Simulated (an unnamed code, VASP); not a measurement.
# Cross-check of MoSe2 between VASP and the unnamed code, part 2 of 2

Wanted: the spread between two codes on one cell, functional and k mesh. The cell is taken from a series of runs on this material, whose earlier steps may have relaxed, scaled, displaced or heated it; both programs get it as it stands.

VASP 6.6.1 and the unnamed code.

So far: The starting structure; VASP: zone-centre phonons, PBE with D3(BJ).

### 3. The unnamed code: zone-centre phonons, PBE with D3(BJ)

Level of this step: the unnamed code beside VASP: Kohn-Sham DFT, plane waves, PBE with D3(BJ) (unnamed code).

The unnamed code runs on its PAW soft_1 files.

The same cell, functional and mesh now go to the unnamed code, which takes its cutoff from its data sets.

File input.yaml:

```yaml
crystal:
  lattice:
    - [3.1979559143, 0.0, 0.0]
    - [-1.5989779572, 2.769511062, 0.0]
    - [0.0, 0.0, 12.030404053]
  atoms:
    - { symbol: Se, position: [0.3333333333, 0.6666666667, 0.6102272253] }
    - { symbol: Se, position: [0.6666666667, 0.3333333333, 0.1102272253] }
    - { symbol: Se, position: [0.3333333333, 0.6666666667, 0.8897727747] }
    - { symbol: Se, position: [0.6666666667, 0.3333333333, 0.3897727747] }
    - { symbol: Mo, position: [0.3333333333, 0.6666666667, 0.25] }
    - { symbol: Mo, position: [0.6666666667, 0.3333333333, 0.75] }
kpoints:
  mp_grid: { grid: [12, 12, 3] }
hamiltonian:
  xc: pbe
  dispersion: d3bj
  pseudopotentials: { kind: paw, paw: { folder: soft_1 } }
scf:
  occupations: { method: fixed }
output:
  eigenvalues: true
phonons:
  method: dfpt
  dielectric: true
  rigid_motions: translations
```

On the command line:

```sh
dft run input.yaml --threads 4 --pin off --max-ram 16384MiB --backend cpu --events-out ev --progress --plain --runs-dir out
```

Numbers of over 12 decimals in the logs are rounded to 6 here.

Output:

```text
Engine: dft, x86_64-unknown-linux-gnu
Pseudopotentials: kind: paw
Pseudopotential: Se, paw, valence charge 16, recommended cutoff 420 eV (normal), soft_1/Se.paw
Pseudopotential: Mo, paw, valence charge 14, recommended cutoff 420 eV (normal), soft_1/Mo.paw
Functional definition: PBE
  parameter kappa = 0.804
  parameter beta = 0.066725
  exchange = pbe_x(kappa = kappa, mu = beta*pi^2/3)
  correlation = pbe_c(beta = beta)
Crystal: 6 atoms, lattice volume = 106.551 Å³
Basis set: ecut = 420 eV, 2105 PW (Γ), exchange–correlation on 48×48×180 points (8 copies of the dense FFT grid, shifted against one another)
Bands: 56, of which v1, the nominal top of the filled ones, is band 46 counted from 1 (45 counted from 0)
Symmetry: 24 space group operations
k-points: 121 of 432 (irreducible under 2 space group operations, time reversal used)
Non-local potential: Se, projectors of the file, l = 0: 2, l = 1: 2, l = 2: 3, l = 3: 1
Non-local potential: Mo, projectors of the file, l = 0: 3, l = 1: 2, l = 2: 2, l = 3: 1
PAW form: soft (Blöchl's): semilocal exchange-correlation on the pseudo side does not see the compensation charge
PAW one-centre angular grid: Se, 590 points (default); XC on 64 Gauss nodes
PAW one-centre angular grid: Mo, 590 points (default); XC on 64 Gauss nodes
Initial density: superposition of atomic densities (chi_scale 0.1, normalization cell, long waves kept (reshape's long-wave potential 0.06 eV rms))
Initial wavefunctions: pseudopotential atomic-orbital guess
Functional: x = pbe(κ = 0.804, μ = 0.219515), c = pbe(β = 0.066725)
SCF iter   1: F=—  HF=-31796.646390 eV  |F-HF|=—  |Δ(HF+E_count)|=         —  Δρ=4.55e-2  dr2=7.12e0  ethr=3.10e-3  ⟨swp⟩=4.6  Hψ=20724  notcnv=0  defer=762
preconditioner: auto → Resta (q_TF=auto, 2.662 Å⁻¹)  ε∞=6.7  [insulator: Δε(μ)=0.250 eV  Ē_g=9.054 eV  n_scr=40 (ndim 8)  ℏωp=21.6 eV  f_vac=0.000  ε∞_Penn≈6.7]
SCF iter   2: F=—  HF=-31795.483539 eV  |F-HF|=—  |Δ(HF+E_count)|=    1.16e0  Δρ=2.99e-2  dr2=1.52e0  ethr=3.10e-3  ⟨swp⟩=2.1  Hψ=9433  notcnv=0  defer=426
SCF iter   3: F=—  HF=-31795.140288 eV  |F-HF|=—  |Δ(HF+E_count)|=   3.43e-1  Δρ=1.55e-2  dr2=8.52e-1  ethr=1.65e-3  ⟨swp⟩=2.1  Hψ=10139  notcnv=0  defer=529
SCF iter   4: F=—  HF=-31795.031555 eV  |F-HF|=—  |Δ(HF+E_count)|=   1.09e-1  Δρ=3.99e-3  dr2=1.69e-2  ethr=9.27e-4  ⟨swp⟩=2.0  Hψ=8160  notcnv=0  defer=844
SCF iter   5: F=—  HF=-31795.032699 eV  |F-HF|=—  |Δ(HF+E_count)|=   1.14e-3  Δρ=9.30e-4  dr2=2.35e-3  ethr=1.84e-5  ⟨swp⟩=2.0  Hψ=12524  notcnv=0  defer=963
SCF iter   6: F=—  HF=-31795.032355 eV  |F-HF|=—  |Δ(HF+E_count)|=   3.44e-4  Δρ=5.66e-4  dr2=4.45e-4  ethr=2.55e-6  ⟨swp⟩=2.0  Hψ=12055  notcnv=0  defer=965
SCF iter   7: F=—  HF=-31795.032602 eV  |F-HF|=—  |Δ(HF+E_count)|=   2.47e-4  Δρ=1.63e-4  dr2=9.16e-5  ethr=4.84e-7  ⟨swp⟩=2.0  Hψ=8891  notcnv=0  defer=905
SCF iter   8: F=—  HF=-31795.032606 eV  |F-HF|=—  |Δ(HF+E_count)|=   3.71e-6  Δρ=5.48e-5  dr2=3.53e-6  ethr=9.96e-8  ⟨swp⟩=2.0  Hψ=8197  notcnv=0  defer=259
SCF iter   9: F=—  HF=-31795.032608 eV  |F-HF|=—  |Δ(HF+E_count)|=   1.82e-6  Δρ=1.21e-5  dr2=1.78e-7  ethr=3.84e-9  ⟨swp⟩=2.1  Hψ=8922  notcnv=0  defer=259
SCF iter  10: F=—  HF=-31795.032608 eV  |F-HF|=—  |Δ(HF+E_count)|=   9.02e-8  Δρ=3.11e-6  dr2=6.81e-9  ethr=1.93e-10  ⟨swp⟩=2.0  Hψ=8464  notcnv=0  defer=259
SCF iter  11: F=—  HF=-31795.032608 eV  |F-HF|=—  |Δ(HF+E_count)|=   4.14e-9  Δρ=5.95e-7  dr2=2.36e-10  ethr=7.41e-12  ⟨swp⟩=2.0  Hψ=8715  notcnv=0  defer=259
SCF iter  12: F=-31795.032608 eV  HF=-31795.032608 eV  |F-HF|=7.28e-12  |Δ(HF+E_count)|=  1.82e-11  Δρ=1.21e-7  dr2=2.49e-11  ethr=1.00e-12  ⟨swp⟩=13.0  Hψ=38753  notcnv=0
SCF 1 converged in 12 iterations: F = -31795.032608 eV  dr2 = 2.49e-11
  greatest PAW one-centre occupation: 1.000 electrons in one spin orbital (limit 2), on the Se atom at site 2 (counted from 0), in its partial waves of l = 2
NSCF: frozen V_eff on 18 k-points
DFPT response loops at Γ: preconditioner auto → Resta (q_TF=auto, 2.662 Å⁻¹)  ε∞=12.0 (no band partly filled); β = 1.00, the filter's whole step (`scf.mixing.beta` (0.50) is not read by the response loops at its default; to damp them type it under 1.00, their step now; it binds the ground state too); Broyden in place of MSR1
── the response to a field inside a basis, on 12×12×4 k-points: an SCF that follows is theirs, and a resumed run solves both again ──
Bands: 47, of which v1, the nominal top of the filled ones, is band 46 counted from 1 (45 counted from 0)
k-points: 84 of 576 (irreducible under 8 space group operations)
Initial density: handed on by an earlier stage of this run
Initial wavefunctions: pseudopotential atomic-orbital guess (no wavefunctions were taken with the density)
Eigensolver: Dense (84 Hₖ)
SCF iter   1: F=—  HF=-31794.819192 eV  |F-HF|=—  |Δ(HF+E_count)|=         —  Δρ=5.77e-4  dr2=1.11e-4  ethr=1.00e-1
preconditioner: auto → Resta (q_TF=auto, 2.662 Å⁻¹)  ε∞=10.6  [insulator: Δε(μ)=0.496 eV  Ē_g=6.973 eV  n_scr=40 (ndim 8)  ℏωp=21.6 eV  f_vac=0.009  ε∞_Penn≈10.6]
SCF iter   2: F=—  HF=-31794.819274 eV  |F-HF|=—  |Δ(HF+E_count)|=   8.22e-5  Δρ=3.39e-4  dr2=4.40e-5  ethr=1.21e-7
SCF iter   3: F=—  HF=-31794.819316 eV  |F-HF|=—  |Δ(HF+E_count)|=   4.26e-5  Δρ=3.95e-5  dr2=1.90e-6  ethr=4.78e-8
SCF iter   4: F=—  HF=-31794.819317 eV  |F-HF|=—  |Δ(HF+E_count)|=   1.37e-7  Δρ=2.09e-5  dr2=8.59e-7  ethr=2.06e-9
SCF iter   5: F=-31794.819317 eV  HF=-31794.819317 eV  |F-HF|=3.80e-8  |Δ(HF+E_count)|=   1.20e-7  Δρ=8.54e-6  dr2=6.98e-8  ethr=9.33e-10
SCF 1 converged in 5 iterations: F = -31794.819317 eV  dr2 = 6.98e-8
  greatest PAW one-centre occupation: 1.000 electrons in one spin orbital (limit 2), on the Se atom at site 3 (counted from 0), in its partial waves of l = 2
DFPT response loops at Γ: preconditioner auto → Resta (q_TF=auto, 2.662 Å⁻¹)  ε∞=11.0 (no band partly filled); β = 1.00, the filter's whole step (`scf.mixing.beta` (0.50) is not read by the response loops at its default; to damp them type it under 1.00, their step now; it binds the ground state too); Broyden in place of MSR1
SCF converged after 12 iterations
Free energy (F): -31795.032608 eV
Harris-Foulkes:  -31795.032608 eV  (|F-HF|=7.28e-12)
Internal energy: -31795.032608 eV  (E = F + TS)
E sigma→0 (E₀):  -31795.032608 eV
Fermi energy:    14.652636 eV
--- Per-component energies (eV) ---
  E_band       = -1453.334161
  E_kinetic    = 1300.009633
  E_local      = -11174.474075  (includes V_loc(G=0)·N_el)
  E_nonlocal   = -1119.918029
  E_hartree    = 5710.655912
  E_xc         = -699.242104
  E_vxc        = -809.714324  (∫ρ·V_xc dr)
  E_paw        = -14943.504815  (= ΣΔE_a)
  E_vpaw       = -1070.547874  (= ΣTr[D̂ρ^β])
  E_aug_tail   = -0.001365  (compensation charges beyond the density's cutoff)
  E_ewald      = -10865.352618
  E_disp       = -3.205146  (pairwise vdW)
  E_smearing   = -0.000000  (= −TS)
  E_closure    = 0.000000  (closes the sum)
  Σ components = -31795.032608   (vs F -31795.032608, Δ=0.00e0)
--- Band table (eV; the first three rows and the last of 121) ---
  k-point 0: bands = [... 42 lower, 13.1054, 13.1054, 14.3443, 14.6526, 17.0512, 17.0512, 17.0873, 17.0873, ... 6 higher]
  k-point 1: bands = [... 42 lower, 13.0726, 13.0726, 14.4907, 14.6198, 17.0464, 17.0464, 17.0548, 17.0548, ... 6 higher]
  k-point 2: bands = [... 42 lower, 13.0217, 13.0725, 14.3275, 14.3865, 16.8898, 16.8910, 16.9008, 16.9472, ... 6 higher]
  k-point 120: bands = [... 42 lower, 11.9775, 12.4447, 13.5007, 13.6779, 15.6822, 16.0103, 16.5209, 16.7429, ... 6 higher]
--- Phonons (Γ-DFPT): 4 representative perturbations + reference, on 121 of 432 k-points (Σ response iterations 14) ---
  k mesh reduced under 2 symmetry operations, with k and −k counted as one. Each operation leaves every solved perturbation unchanged. A smaller set is not considered because the run solves the response to a homogeneous field
  ASR residual: 1.664e-4 → 0.000e0 eV/Å²; symmetrization residual: 1.822e-5 eV/Å²
  pairwise dispersion correction: d3bj (s6 = 1.0, s8 = 0.7875, a1 = 0.4289, a2_bohr = 4.4407), with the weights of each atom's references fixed at the reference crystal's, and the forces and stress that the weights' published response gives there kept as a pressure on the atom's counted neighbours (hamiltonian.dispersion)
  ASR residual per site (eV/Å²): 1.13e-5 1.13e-5 1.13e-5 1.13e-5 1.66e-4 1.66e-4
  Γ frequencies (cm⁻¹): 0.00 0.00 0.00 49.17 49.17 89.46 171.34 171.34 177.63 177.63 246.38 263.00 292.53 292.53 293.29 293.29 358.32 365.36
  ε∞ (high-frequency dielectric tensor):
       18.089798     0.000000     0.000000
        0.000000    18.089798     0.000000
        0.000000     0.000000    12.990324
  ε⁰ (static dielectric tensor: ions relaxed, cell fixed):
       18.750854     0.000000     0.000000
        0.000000    18.750854    -0.000000
        0.000000    -0.000000    13.255990
  ε⁰ − ε∞ (ionic part):
        0.661056     0.000000     0.000000
        0.000000     0.661056    -0.000000
        0.000000    -0.000000     0.265665
  softest optical mode at Γ: 49.17 cm⁻¹; the repairs (sum rule, projections) moved no ω² at Γ by more than (1.27 cm⁻¹)²
  Born effective charges Z* (e; rows j = field, columns β = displacement):
    site 0:
         0.95849    0.00000    0.00000
         0.00000    0.95849    0.00000
         0.00000    0.00000    0.74235
    site 1:
         0.95849    0.00000   -0.00000
         0.00000    0.95849   -0.00000
        -0.00000   -0.00000    0.74235
    site 2:
         0.95849    0.00000   -0.00000
         0.00000    0.95849   -0.00000
         0.00000   -0.00000    0.74235
    site 3:
         0.95849    0.00000    0.00000
         0.00000    0.95849    0.00000
        -0.00000    0.00000    0.74235
    site 4:
        -1.91697   -0.00000    0.00000
        -0.00000   -1.91697    0.00000
        -0.00000   -0.00000   -1.48469
    site 5:
[...]
Z* charge neutrality: 3.808e-2 e pre-enforcement
  solved inside a basis spanned on kpoints, on 12×12×4 k-points, its susceptibility summed on 16×16×4: ε∞ is read to err by 9.2e-2, Z* by 3.2e-2 e (field_mesh: kpoints solves on kpoints); Z* is corrected for what the basis lacks
  optical modes at Γ without the LO–TO term, one row a degenerate level:
      ω (cm⁻¹)  modes    IR ((D/Å)²/amu)
[...]
optical modes at Γ + LO–TO along q̂ = [1.0000, 0.0000, 0.0000]:
      ω (cm⁻¹)  modes    IR ((D/Å)²/amu)
[...]
optical modes at Γ + LO–TO along q̂ = [0.0000, 1.0000, 0.0000]:
      ω (cm⁻¹)  modes    IR ((D/Å)²/amu)
[...]
optical modes at Γ + LO–TO along q̂ = [0.0000, 0.0000, 1.0000]:
      ω (cm⁻¹)  modes    IR ((D/Å)²/amu)
[...]
171.34      2             0.0000
        177.63      2             0.0000
        246.38      1             0.0000
        263.00      1             0.0000
        292.53      2             0.0000
        293.29      2             5.6815
        361.97      1             1.7040
        365.36      1             0.0000
```

It took 2.4 min on 4 threads of Intel Xeon Platinum 8488C (Sapphire Rapids), shared host; peak memory 2.9 GiB.

### 4. Side by side

Known differences besides the potentials themselves: fixed occupations in the unnamed code, narrow Gaussian smearing in VASP; the data sets hold 92 valence electrons in the unnamed code (on its PAW soft_1 files) and 52 in VASP; the cutoff is 420 eV in the unnamed code and 500 eV in VASP; the unnamed code takes the dispersion share of the force constants at frozen C6 weights, VASP differentiates the full forces; VASP uses finite displacements, the unnamed code perturbation theory. Total energies have different zeros and are not compared.

Compared:

```tsv
quantity	unnamed code	VASP	difference
optical mode 1 to 2 (cm⁻¹)	49.2	49.1	0.0
optical mode 3 (cm⁻¹)	89.5	89.5	-0.07 %
optical mode 4 to 5 (cm⁻¹)	171.3	171.7	-0.19 %
optical mode 6 to 7 (cm⁻¹)	177.6	178.0	-0.18 %
optical mode 8 (cm⁻¹)	246.4	247.2	-0.34 %
optical mode 9 (cm⁻¹)	263.0	263.8	-0.31 %
optical mode 10 to 11 (cm⁻¹)	292.5	292.8	-0.10 %
optical mode 12 to 13 (cm⁻¹)	293.3	293.6	-0.10 %
optical mode 14 (cm⁻¹)	358.3	359.5	-0.33 %
optical mode 15 (cm⁻¹)	365.4	366.6	-0.34 %
```

Modes are paired by rising frequency, not by their patterns, so a pair may set unlike modes beside each other; they are those without the splitting of longitudinal modes.

### 5. Results

```json
{"r.m.s. difference of the optical zone-centre modes, each program's sorted by frequency (zone-centre phonons, PBE with D3(BJ))": "0.59 cm⁻¹"}
```

In words: The r.m.s. difference of the optical zone-centre modes, each program's sorted by frequency is 0.59 cm⁻¹ (zone-centre phonons, PBE with D3(BJ)). The data sets hold unlike numbers of valence electrons (92 in the unnamed code and 52 in VASP), so part of the differences may come from the potentials. Such differences can come from data sets, numerical settings and the points named under the comparisons, not from the functional's error against experiment.

[Lines on the potential files, build, host, timing and source positions are cut from VASP's logs without a mark.]

[Logs are printed without paths, hosts, clocks, repeated set-up lines and the standing remarks that a program may print on its own settings, such as how far it seeks lower states.]

[Hosts, paths, dates, database ids (printed as entryN), source tags and the programs' standing remarks are cut or masked in the printed files.]

[VASP runs that did not converge can be left out without a line of their own.]
